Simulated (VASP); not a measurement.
# SrCuSi (P-6m2) in VASP: notebook

Runs on SrCuSi. Level: PBEsol. Tasks: single point, relaxation of cell and atoms.

Program: VASP 6.6.1. These are calculated values, not measurements. Logs are shortened: lines on timing, memory, paths and dates and some standing lists are left out, and cuts for length are marked.

## 1. The cell of the first run

It takes space group P-6m2 (No. 187, hexagonal). The conventional cell has a = 3.922 Å, b = 3.922 Å, c = 4.275 Å, α = 90.00°, β = 90.00°, γ = 120.00°. Within 4.1 Å of Sr (site symmetry -6m2) lie 6 Si at 3.11 Å and 6 Cu at 3.11 Å and 6 Sr at 3.92 Å. Within 3.2 Å of Si (site symmetry -6m2) lie 3 Cu at 2.26 Å and 6 Sr at 3.11 Å. Within 3.2 Å of Cu (site symmetry -6m2) lie 3 Si at 2.26 Å and 6 Sr at 3.11 Å.

## 2. Single point, PBEsol

INCAR

```
SYSTEM = SrCuSi
ALGO = Normal
EDIFF = 1E-6
ENCUT = 520
GGA = PS
ISIF = 2
ISMEAR = 0
LASPH = .TRUE.
LCHARG = .TRUE.
LELF = .TRUE.
LREAL = .FALSE.
LVHAR = .TRUE.
LWAVE = .FALSE.
NBANDS = 20
NELM = 100
PREC = Accurate
SIGMA = 0.1
```

KPOINTS

```
k-points
0
G
  12 12 10
  0 0 0
```

POSCAR

```
SrCuSi
1.0
    3.9215497530      0.0000000000      0.0000000000
   -1.9607748765      3.3961617083      0.0000000000
    0.0000000000      0.0000000000      4.2749741539
Sr Si Cu
1 1 1
Direct
    0.0000000000      0.0000000000      0.0000000000
    0.6666666667      0.3333333333      0.5000000000
    0.3333333333      0.6666666667      0.5000000000
```

Potentials or basis: VASP PAW PBE potentials, release 64 (Sr_sv, Si, Cu).

Run with:

```bash
$ cat potpaw_PBE.64/Sr_sv/POTCAR potpaw_PBE.64/Si/POTCAR potpaw_PBE.64/Cu/POTCAR > POTCAR
$ mpirun -np 1 vasp_std > vasp.out
```

OUTCAR:

```text
SYSTEM = SrCuSi
   EDIFF = 1E-6
   ENCUT = 520
   GGA = PS
   ISIF = 2
   ISMEAR = 0
   LASPH = .TRUE.
   LREAL = .FALSE.
   NELM = 100
   PREC = Accurate

 ion  position               nearest neighbor table
   1  0.000  0.000  0.000-   2 3.11   3 3.11   2 3.11   3 3.11   3 3.11   3 3.11   2 3.11   2 3.11
                             2 3.11   2 3.11   3 3.11   3 3.11
   2  0.667  0.333  0.500-   3 2.26   3 2.26   3 2.26   1 3.11   1 3.11   1 3.11   1 3.11   1 3.11
                             1 3.11
   3  0.333  0.667  0.500-   2 2.26   2 2.26   2 2.26   1 3.11   1 3.11   1 3.11   1 3.11   1 3.11
                             1 3.11

  LATTYP: Found a hexagonal cell.
 ALAT       =     3.9215497530
 C/A-ratio  =     1.0901236560

  Lattice vectors:

 A1 = (   3.9215497530,   0.0000000000,   0.0000000000)
 A2 = (  -1.9607748765,   3.3961617083,   0.0000000000)
 A3 = (   0.0000000000,   0.0000000000,   4.2749741539)

Analysis of symmetry for initial positions (statically):
=====================================================================
 Subroutine PRICEL returns:
 Original cell was already a primitive cell.

 Routine SETGRP: Setting up the symmetry group for a
 hexagonal supercell.

 Subroutine GETGRP returns: Found 12 space group operations
 (whereof 12 operations were pure point group operations)
 out of a pool of 24 trial point group operations.

The static configuration has the point symmetry D_3h.

Analysis of symmetry for dynamics (positions and initial velocities):
=====================================================================
 Subroutine PRICEL returns:
 Original cell was already a primitive cell.

 Routine SETGRP: Setting up the symmetry group for a
 hexagonal supercell.

 Subroutine GETGRP returns: Found 12 space group operations
 (whereof 12 operations were pure point group operations)
 out of a pool of 24 trial point group operations.

The dynamic configuration has the point symmetry D_3h.

 Subroutine INISYM returns: Found 12 space group operations
 (whereof 12 operations are pure point group operations),
 and found     1 'primitive' translations

----------------------------------------------------------------------------------------

                                     Primitive cell

  volume of cell :      56.9350

  direct lattice vectors                    reciprocal lattice vectors
     3.921549753  0.000000000  0.000000000     0.255001227  0.147225027  0.000000000
    -1.960774876  3.396161708  0.000000000     0.000000000  0.294450054  0.000000000
     0.000000000  0.000000000  4.274974154     0.000000000  0.000000000  0.233919543

  length of vectors
     3.921549753  3.921549753  4.274974154     0.294450054  0.294450054  0.233919543

  position of ions in fractional coordinates (direct lattice)
     0.000000000  0.000000000  0.000000000
     0.666666667  0.333333333  0.500000000
     0.333333333  0.666666667  0.500000000

  ion indices of the primitive-cell ions
   primitive index   ion index
                 1           1
                 2           2
                 3           3

----------------------------------------------------------------------------------------

 KPOINTS: k-points

Automatic generation of k-mesh.
 Grid dimensions read from file:
 generate k-points for:   12   12   10

 Generating k-lattice:

  Cartesian coordinates                     Fractional coordinates (reciprocal lattice)
     0.021250102  0.012268752  0.000000000     0.083333333  0.000000000  0.000000000
     0.000000000  0.024537505  0.000000000     0.000000000  0.083333333  0.000000000
     0.000000000  0.000000000  0.023391954     0.000000000  0.000000000  0.100000000

  Length of vectors
     0.024537505  0.024537505  0.023391954

  Shift w.r.t. Gamma in fractional coordinates (k-lattice)
     0.000000000  0.000000000  0.000000000

 Subroutine IBZKPT returns following result:
 ===========================================

 Found    114 irreducible k-points:

 Following reciprocal coordinates:
            Coordinates               Weight
  0.000000  0.000000  0.000000      1.000000
  0.083333  0.000000  0.000000      6.000000
  0.166667  0.000000  0.000000      6.000000
  0.250000  0.000000  0.000000      6.000000
  0.333333  0.000000  0.000000      6.000000
  0.416667  0.000000  0.000000      6.000000
[... 16 lines left out ...]
  0.250000  0.000000  0.100000     12.000000
  0.333333  0.000000  0.100000     12.000000
 [... further k-points ...]
   k-points           NKPTS =    114   k-points in BZ     NKDIM =    114   number of bands    NBANDS=     20
   number of dos      NEDOS =    301   number of ions     NIONS =      3
   total plane-waves  NPLWV =  28800
   dimension x,y,z NGX =    30 NGY =   30 NGZ =   32
   dimension x,y,z NGXF=    60 NGYF=   60 NGZF=   64
   ions per type =               1   1   1
   NGX,Y,Z   is equivalent  to a cutoff of  12.72, 12.72, 12.44 a.u.
   NGXF,Y,Z  is equivalent  to a cutoff of  25.44, 25.44, 24.89 a.u.
 SYSTEM =  SrCuSi
   PREC   = accura    normal or accurate (medium, high low for compatibility)
   ISTART =      0    job   : 0-new  1-cont  2-samecut
   ICHARG =      2    charge: 1-file 2-atom 10-const
   ISPIN  =      1    spin polarized calculation?
   LNONCOLLINEAR =      F non collinear calculations
   LSORBIT =      F    spin-orbit coupling
   LASPH  =      T    aspherical Exc in radial PAW
   ENCUT  =  520.0 eV  38.22 Ry    6.18 a.u.   7.29  7.29  7.95*2*pi/ulx,y,z
   NELM   =    100;   NELMIN=  2; NELMDL= -5     # of ELM steps
   EDIFF  = 0.1E-05   stopping-criterion for ELM
   LREAL  =      F    real-space projection
   EDIFFG = 0.1E-04   stopping-criterion for IOM
   NSW    =      0    number of steps for IOM
   IBRION =     -1    ionic relax: 0-MD 1-quasi-New 2-CG
   NFREE  =      0    steps in history (QN), initial steepest desc. (CG)
   ISIF   =      2    stress and relaxation
   ISYM   =      2    0-nonsym 1-usesym 2-fastsym
   POTIM  = 0.5000    time-step for ionic-motion
   TEBEG  =    0.0;   TEEND  =   0.0 temperature during run
   PSTRESS=    0.0 pullay stress
   NELECT =      25.0000    total number of electrons
   NUPDOWN=      -1.0000    fix difference up-down
   EMIN   =  10.00;   EMAX   =-10.00  energy-range for DOS
   EFERMI =   0.00;   METHOD = LEGACY
   ISMEAR =     0;   SIGMA  =   0.10  broadening in eV -4-tet -1-fermi 0-gaus
   EFERMI_NEDOS =   21; number of points for ismear=-14 and -15
   IALGO  =     38    algorithm
   IMIX   =      4    mixing-type and parameters
     AMIX     =   0.40;   BMIX     =  1.00
     AMIX_MAG =   1.60;   BMIX_MAG =  1.00
  volume/ion in A,a.u.               =      18.98       128.07
  Fermi-wavevector in a.u.,A,eV,Ry     =   1.244309  2.351403 21.065973  1.548305
  Thomas-Fermi vector in A             =   2.378582
   LORBIT       =      0    0 simple, 1 ext, 2 COOP (PROOUT), +10 PAW based schemes
   GGA     = PS    functional components
   LHFCALC =     F    Hartree Fock is set to
   AEXX    =    0.0000 exact exchange contribution
   IVDW    =     0    specifies the selected vdW correction
   LEPSILON=     F    determine dielectric tensor
   LRPA    =     F    only Hartree local field effects (RPA)
 non-spin polarized calculation
 Gauss-broadening in eV      SIGMA  =   0.10
  energy-cutoff  :      520.00
  volume of cell :       56.94
 maximum number of plane-waves:      1558
 NGX is ok and might be reduce to    30
   NGX = 15   NGY = 15   NGZ = 15

 number of electron      24.9999992 magnetization

 Free energy of the ion-electron system (eV)
  ---------------------------------------------------
  ext. energy  EPLUGINS =         0.00000000
  ---------------------------------------------------
  free energy    TOTEN  =       -12.62077293 eV

  energy without entropy =      -12.61127086  energy(sigma->0) =      -12.61602190

 E-fermi :   5.2557     XC(G=0): -10.6053

 val. band max:        5.2232503548   @ k =   0.0833   0.0833   0.1000
 cond. band min:       5.2564991142   @ k =   0.2500   0.0833   0.0000
 fundamental gap:      0.0332487594
 Fermi energy:         5.2557308996

 k-point     1 :       0.0000    0.0000    0.0000
  band No.  band energies     occupation
      1     -28.9154      2.00000
      2     -11.0567      2.00000
      3     -10.9244      2.00000
      4     -10.9244      2.00000
      5      -4.0084      2.00000
      6       1.1157      2.00000
[... 12 lines left out ...]
     19      10.9672      0.00000
     20      12.1735      0.00000

 k-point     2 :       0.0833    0.0000    0.0000
  band No.  band energies     occupation
      1     -28.9130      2.00000
      2     -11.0511      2.00000
      3     -10.9609      2.00000
      4     -10.9314      2.00000
      5      -3.9088      2.00000
      6       1.0843      2.00000
[... 12 lines left out ...]
     19      10.9937      0.00000
     20      12.3107      0.00000

 k-point     3 :       0.1667    0.0000    0.0000
  band No.  band energies     occupation
      1     -28.9063      2.00000
      2     -11.0580      2.00000
      3     -11.0360      2.00000
      4     -10.9507      2.00000
      5      -3.6226      2.00000
      6       0.9952      2.00000
[... 12 lines left out ...]
     19      11.1309      0.00000
     20      12.4782      0.00000

 k-point     4 :       0.2500    0.0000    0.0000
  band No.  band energies     occupation
      1     -28.8971      2.00000
      2     -11.1851      2.00000
      3     -11.0152      2.00000
      4     -10.9768      2.00000
      5      -3.1859      2.00000
      6       0.8615      2.00000
[... 429 lines left out ...]
 k-point    23 :       0.2500    0.0000    0.1000
  band No.  band energies     occupation
      1     -28.8965      2.00000
      2     -11.1821      2.00000
      3     -11.0376      2.00000
      4     -10.9751      2.00000
      5      -3.1287      2.00000
      6       0.8749      2.00000
[... 12 lines left out ...]
     19      12.0606      0.00000
     20      13.0446      0.00000

 k-point    24 :       0.3333    0.0000    0.1000
  band No.  band energies     occupation
      1     -28.8873      2.00000
      2     -11.3016      2.00000
      3     -11.0146      2.00000
      4     -11.0009      2.00000
      5      -2.6299      2.00000
      6       0.7237      2.00000
[... 12 lines left out ...]
     19      12.1870      0.00000
     20      13.8580      0.00000

 [... further k-points ...]

------------------------ aborting loop because EDIFF is reached ----------------------------------------

  FORCE on cell =-STRESS in cart. coord.  units (eV):
  Direction    XX          YY          ZZ          XY          YZ          ZX
  --------------------------------------------------------------------------------------
  -------------------------------------------------------------------------------------
  Total        4.3444360      4.3444360      4.3274057      0.0000000     -0.0000000      0.0000000
  in kB      122.2543720    122.2543720    121.7751324      0.0000000     -0.0000000      0.0000000
  external PRESSURE =     122.0946254 kB  Pullay stress =       0.0000000 kB

 VOLUME and BASIS-vectors are now :
 -----------------------------------------------------------------------------
  energy-cutoff  :      520.00
  volume of cell :       56.94
      direct lattice vectors                 reciprocal lattice vectors
     3.921549753  0.000000000  0.000000000     0.255001227  0.147225027  0.000000000
    -1.960774876  3.396161708  0.000000000     0.000000000  0.294450054  0.000000000
     0.000000000  0.000000000  4.274974154     0.000000000  0.000000000  0.233919543

 POSITION                                       TOTAL-FORCE (eV/Angst)
 -----------------------------------------------------------------------------------
      0.00000      0.00000      0.00000        -0.000000      0.000000      0.000000
      1.96077      1.13205      2.13749         0.000000      0.000000      0.000000
     -0.00000      2.26411      2.13749        -0.000000      0.000000      0.000000
 -----------------------------------------------------------------------------------
    total drift:                                0.000002     -0.000001     -0.000000

  FREE ENERGIE OF THE ION-ELECTRON SYSTEM (eV)
  ---------------------------------------------------
  free  energy   TOTEN  =       -12.6207729296 eV

  energy  without entropy=      -12.6112708641  energy(sigma->0) =      -12.61602190
```

Run time: 2.1 min. Hardware: 1 thread of Intel Xeon Platinum 8259CL at 2.50GHz (Skylake/Cascade Lake), shared host; peak memory 0.28 GiB.

Results:

```yaml
Free_energy: -12.6208 eV
Pressure: 12.2 GPa
Band_gap_on_the_k_mesh: zero (an odd number of electrons rules out a gap without spin polarisation)
```

Caveat: the cell stands under pressure; the PAW data sets were made with another functional, which shifts forces and pressure a little; an odd number of electrons without spin polarisation forces a metal; a magnetic or distorted state may lie lower.

(Continued in part 2 of 2.)

The gap in the log of VASP goes by the Fermi energy; the results here count the filled bands.